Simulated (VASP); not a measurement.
# AgCl (Pm-3m) in VASP: single point with LDA

Aim: the single point of AgCl with LDA.

All numbers are computed with VASP 6.6.1; they aren't measurements. Logs are shortened: lines on timing, memory, paths and dates and some standing lists are left out, and cuts for length are marked.

## Step 1: The crystal as given

Symmetry: Pm-3m, No. 221, cubic system. The conventional cell has a = 3.277 Å, b = 3.277 Å, c = 3.277 Å, α = 90.00°, β = 90.00°, γ = 90.00°. Ag (site symmetry m-3m) has 8 Cl at 2.84 Å as nearest neighbours. Cl (site symmetry m-3m) is surrounded by 8 Ag at 2.84 Å.

Measurements of this composition are mostly on another form, of space group No. 225.

## Step 2: Single point, LDA

INCAR reads:

```
PREC     = Accurate       # precision mode
ENCUT    = 520            # plane-wave cutoff, eV
EDIFF    = 1E-7           # SCF threshold, eV
ISMEAR   = 0              # smearing method
SIGMA    = 0.01           # smearing width, eV
LREAL    = F              # projectors in reciprocal space
LASPH    = T              # aspherical terms in the spheres
NELM     = 100            # most SCF steps
ALGO     = Normal         # electronic algorithm
ISIF     = 2              # what is computed and relaxed
LWAVE    = F              # write WAVECAR
LCHARG   = T              # write CHGCAR
GGA      = CA             # functional
LELF     = T              # ELF
LVHAR    = T            
NBANDS   = 16             # bands
```

KPOINTS reads:

```
regular mesh
0
Gamma
  12 12 12
```

POSCAR reads:

```
AgCl
1.0
    3.2770693797      0.0000000000      0.0000000000
    0.0000000000      3.2770693797      0.0000000000
    0.0000000000      0.0000000000      3.2770693797
Ag Cl
1 1
Direct
    0.0000000000      0.0000000000      0.0000000000
    0.5000000000      0.5000000000      0.5000000000
```

Potentials or basis: VASP PAW LDA potentials, release 64 (Ag, Cl).

Run with:

```console
> cat potpaw_LDA.64/Ag/POTCAR potpaw_LDA.64/Cl/POTCAR > POTCAR
> mpirun -np 1 vasp_std > vasp.out
```

OUTCAR:

```text
PREC = Accurate
   ENCUT = 520
   EDIFF = 1E-7
   ISMEAR = 0
   LREAL = F
   LASPH = T
   NELM = 100
   ISIF = 2
   GGA = CA

 ion  position               nearest neighbor table
   1  0.000  0.000  0.000-   2 2.84   2 2.84   2 2.84   2 2.84   2 2.84   2 2.84   2 2.84   2 2.84

   2  0.500  0.500  0.500-   1 2.84   1 2.84   1 2.84   1 2.84   1 2.84   1 2.84   1 2.84   1 2.84

  LATTYP: Found a simple cubic cell.
 ALAT       =     3.2770693797

  Lattice vectors:

 A1 = (   3.2770693797,   0.0000000000,   0.0000000000)
 A2 = (   0.0000000000,   3.2770693797,   0.0000000000)
 A3 = (   0.0000000000,   0.0000000000,   3.2770693797)

Analysis of symmetry for initial positions (statically):
=====================================================================
 Subroutine PRICEL returns:
 Original cell was already a primitive cell.

 Routine SETGRP: Setting up the symmetry group for a
 simple cubic supercell.

 Subroutine GETGRP returns: Found 48 space group operations
 (whereof 48 operations were pure point group operations)
 out of a pool of 48 trial point group operations.

The static configuration has the point symmetry O_h .

Analysis of symmetry for dynamics (positions and initial velocities):
=====================================================================
 Subroutine PRICEL returns:
 Original cell was already a primitive cell.

 Routine SETGRP: Setting up the symmetry group for a
 simple cubic supercell.

 Subroutine GETGRP returns: Found 48 space group operations
 (whereof 48 operations were pure point group operations)
 out of a pool of 48 trial point group operations.

The dynamic configuration has the point symmetry O_h .

 Subroutine INISYM returns: Found 48 space group operations
 (whereof 48 operations are pure point group operations),
 and found     1 'primitive' translations

----------------------------------------------------------------------------------------

                                     Primitive cell

  volume of cell :      35.1931

  direct lattice vectors                    reciprocal lattice vectors
     3.277069380  0.000000000  0.000000000     0.305150695  0.000000000  0.000000000
     0.000000000  3.277069380  0.000000000     0.000000000  0.305150695  0.000000000
     0.000000000  0.000000000  3.277069380     0.000000000  0.000000000  0.305150695

  length of vectors
     3.277069380  3.277069380  3.277069380     0.305150695  0.305150695  0.305150695

  position of ions in fractional coordinates (direct lattice)
     0.000000000  0.000000000  0.000000000
     0.500000000  0.500000000  0.500000000

  ion indices of the primitive-cell ions
   primitive index   ion index
                 1           1
                 2           2

----------------------------------------------------------------------------------------

 KPOINTS: regular mesh

Automatic generation of k-mesh.
 Grid dimensions read from file:
 generate k-points for:   12   12   12

 Generating k-lattice:

  Cartesian coordinates                     Fractional coordinates (reciprocal lattice)
     0.025429225  0.000000000  0.000000000     0.083333333  0.000000000  0.000000000
     0.000000000  0.025429225  0.000000000     0.000000000  0.083333333  0.000000000
     0.000000000  0.000000000  0.025429225     0.000000000  0.000000000  0.083333333

  Length of vectors
     0.025429225  0.025429225  0.025429225

  Shift w.r.t. Gamma in fractional coordinates (k-lattice)
     0.000000000  0.000000000  0.000000000

 Subroutine IBZKPT returns following result:
 ===========================================

 Found     84 irreducible k-points:

 Following reciprocal coordinates:
            Coordinates               Weight
  0.000000  0.000000  0.000000      1.000000
  0.083333  0.000000  0.000000      6.000000
  0.166667  0.000000  0.000000      6.000000
  0.250000  0.000000  0.000000      6.000000
  0.333333  0.000000  0.000000      6.000000
  0.416667  0.000000  0.000000      6.000000
[... 16 lines left out ...]
  0.333333  0.333333  0.000000     12.000000
  0.416667  0.333333  0.000000     24.000000
 [... further k-points ...]
   k-points           NKPTS =     84   k-points in BZ     NKDIM =     84   number of bands    NBANDS=     16
   number of dos      NEDOS =    301   number of ions     NIONS =      2
   total plane-waves  NPLWV =  13824
   dimension x,y,z NGX =    24 NGY =   24 NGZ =   24
   dimension x,y,z NGXF=    48 NGYF=   48 NGZF=   48
   ions per type =               1   1
   NGX,Y,Z   is equivalent  to a cutoff of  12.18, 12.18, 12.18 a.u.
   NGXF,Y,Z  is equivalent  to a cutoff of  24.35, 24.35, 24.35 a.u.
 SYSTEM =  unknown system
   PREC   = accura    normal or accurate (medium, high low for compatibility)
   ISTART =      0    job   : 0-new  1-cont  2-samecut
   ICHARG =      2    charge: 1-file 2-atom 10-const
   ISPIN  =      1    spin polarized calculation?
   LNONCOLLINEAR =      F non collinear calculations
   LSORBIT =      F    spin-orbit coupling
   LASPH  =      T    aspherical Exc in radial PAW
   ENCUT  =  520.0 eV  38.22 Ry    6.18 a.u.   6.09  6.09  6.09*2*pi/ulx,y,z
   NELM   =    100;   NELMIN=  2; NELMDL= -5     # of ELM steps
   EDIFF  = 0.1E-06   stopping-criterion for ELM
   LREAL  =      F    real-space projection
   EDIFFG = 0.1E-05   stopping-criterion for IOM
   NSW    =      0    number of steps for IOM
   IBRION =     -1    ionic relax: 0-MD 1-quasi-New 2-CG
   NFREE  =      0    steps in history (QN), initial steepest desc. (CG)
   ISIF   =      2    stress and relaxation
   ISYM   =      2    0-nonsym 1-usesym 2-fastsym
   POTIM  = 0.5000    time-step for ionic-motion
   TEBEG  =    0.0;   TEEND  =   0.0 temperature during run
   PSTRESS=    0.0 pullay stress
   NELECT =      18.0000    total number of electrons
   NUPDOWN=      -1.0000    fix difference up-down
   EMIN   =  10.00;   EMAX   =-10.00  energy-range for DOS
   EFERMI =   0.00;   METHOD = LEGACY
   ISMEAR =     0;   SIGMA  =   0.01  broadening in eV -4-tet -1-fermi 0-gaus
   EFERMI_NEDOS =   21; number of points for ismear=-14 and -15
   IALGO  =     38    algorithm
   IMIX   =      4    mixing-type and parameters
     AMIX     =   0.40;   BMIX     =  1.00
     AMIX_MAG =   1.60;   BMIX_MAG =  1.00
  volume/ion in A,a.u.               =      17.60       118.75
  Fermi-wavevector in a.u.,A,eV,Ry     =   1.309222  2.474071 23.321240  1.714063
  Thomas-Fermi vector in A             =   2.439836
   LORBIT       =      0    0 simple, 1 ext, 2 COOP (PROOUT), +10 PAW based schemes
   GGA     = CA    functional components
   LHFCALC =     F    Hartree Fock is set to
   AEXX    =    0.0000 exact exchange contribution
   IVDW    =     0    specifies the selected vdW correction
   LEPSILON=     F    determine dielectric tensor
   LRPA    =     F    only Hartree local field effects (RPA)
 non-spin polarized calculation
 Gauss-broadening in eV      SIGMA  =   0.01
  energy-cutoff  :      520.00
  volume of cell :       35.19
 maximum number of plane-waves:       968
   NGX = 13   NGY = 13   NGZ = 13

 number of electron      18.0000006 magnetization

 Free energy of the ion-electron system (eV)
  ---------------------------------------------------
  ext. energy  EPLUGINS =         0.00000000
  ---------------------------------------------------
  free energy    TOTEN  =        -6.54200278 eV

  energy without entropy =       -6.54200278  energy(sigma->0) =       -6.54200278

 E-fermi :   5.6925     XC(G=0): -11.5641

 val. band max:        5.5869250744   @ k =   0.5000   0.0000   0.0000
 cond. band min:       5.9891084668   @ k =   0.0000   0.0000   0.0000
 fundamental gap:      0.4021833924
 Fermi energy:         5.6925470269

 k-point     1 :       0.0000    0.0000    0.0000
  band No.  band energies     occupation
      1      -9.8727      2.00000
      2       2.0748      2.00000
      3       2.0748      2.00000
      4       3.3634      2.00000
      5       3.3634      2.00000
      6       3.3634      2.00000
[... 8 lines left out ...]
     15      20.0355      0.00000
     16      22.3279      0.00000

 k-point     2 :       0.0833    0.0000    0.0000
  band No.  band energies     occupation
      1      -9.8316      2.00000
      2       1.9819      2.00000
      3       2.0890      2.00000
      4       3.0447      2.00000
      5       3.0447      2.00000
      6       3.2811      2.00000
[... 8 lines left out ...]
     15      19.7406      0.00000
     16      22.2822      0.00000

 k-point     3 :       0.1667    0.0000    0.0000
  band No.  band energies     occupation
      1      -9.7156      2.00000
      2       1.4790      2.00000
      3       2.1283      2.00000
      4       2.6841      2.00000
      5       2.6841      2.00000
      6       3.0620      2.00000
[... 8 lines left out ...]
     15      19.3154      0.00000
     16      22.1592      0.00000

 k-point     4 :       0.2500    0.0000    0.0000
  band No.  band energies     occupation
      1      -9.5474      2.00000
      2       0.6714      2.00000
      3       2.1829      2.00000
      4       2.3835      2.00000
      5       2.3835      2.00000
      6       3.2288      2.00000
[... 8 lines left out ...]
     15      19.6583      0.00000
     16      21.9949      0.00000
[... 324 lines left out ...]
 k-point    22 :       0.5000    0.2500    0.0000
  band No.  band energies     occupation
      1      -8.9695      2.00000
      2      -0.0801      2.00000
      3       1.5434      2.00000
      4       2.3544      2.00000
      5       2.5043      2.00000
      6       3.1872      2.00000
[... 8 lines left out ...]
     15      20.3306      0.00000
     16      22.7342      0.00000

 k-point    23 :       0.3333    0.3333    0.0000
  band No.  band energies     occupation
      1      -8.9997      2.00000
      2       0.5247      2.00000
      3       1.2238      2.00000
      4       2.5391      2.00000
      5       2.5644      2.00000
      6       3.0580      2.00000
[... 8 lines left out ...]
     15      19.8432      0.00000
     16      21.3732      0.00000

 k-point    24 :       0.4167    0.3333    0.0000
  band No.  band energies     occupation
      1      -8.9009      2.00000
      2       0.4357      2.00000
      3       1.2329      2.00000
      4       2.5400      2.00000
      5       2.5978      2.00000
      6       3.0522      2.00000
[... 8 lines left out ...]
     15      19.8111      0.00000
     16      22.1711      0.00000

 [... further k-points ...]

------------------------ aborting loop because EDIFF is reached ----------------------------------------

  FORCE on cell =-STRESS in cart. coord.  units (eV):
  Direction    XX          YY          ZZ          XY          YZ          ZX
  --------------------------------------------------------------------------------------
  -------------------------------------------------------------------------------------
  Total       -0.0018701     -0.0018701     -0.0018701     -0.0000000      0.0000000     -0.0000000
  in kB       -0.0851389     -0.0851389     -0.0851389     -0.0000000      0.0000000     -0.0000000
  external PRESSURE =      -0.0851389 kB  Pullay stress =       0.0000000 kB

 VOLUME and BASIS-vectors are now :
 -----------------------------------------------------------------------------
  energy-cutoff  :      520.00
  volume of cell :       35.19
      direct lattice vectors                 reciprocal lattice vectors
     3.277069380  0.000000000  0.000000000     0.305150695  0.000000000  0.000000000
     0.000000000  3.277069380  0.000000000     0.000000000  0.305150695  0.000000000
     0.000000000  0.000000000  3.277069380     0.000000000  0.000000000  0.305150695

 POSITION                                       TOTAL-FORCE (eV/Angst)
 -----------------------------------------------------------------------------------
      0.00000      0.00000      0.00000         0.000000      0.000000      0.000000
      1.63853      1.63853      1.63853         0.000000      0.000000      0.000000
 -----------------------------------------------------------------------------------
    total drift:                                0.000000      0.000000     -0.000000

  FREE ENERGIE OF THE ION-ELECTRON SYSTEM (eV)
  ---------------------------------------------------
  free  energy   TOTEN  =        -6.5420027791 eV

  energy  without entropy=       -6.5420027791  energy(sigma->0) =       -6.54200278
```

Wall time 17 s (1 thread of Intel Xeon Platinum 8259CL at 2.50GHz (Skylake/Cascade Lake), shared host); peak memory 0.16 GiB.

Results:

```
Free energy            : -6.5420 eV
Pressure               : 0.0 GPa
Band gap on the k mesh : 0.40 eV, indirect (least direct gap 2.40 eV)
```

A k mesh can miss the band edges. A hybrid or GW would open this gap; LDA tends to underestimate it.
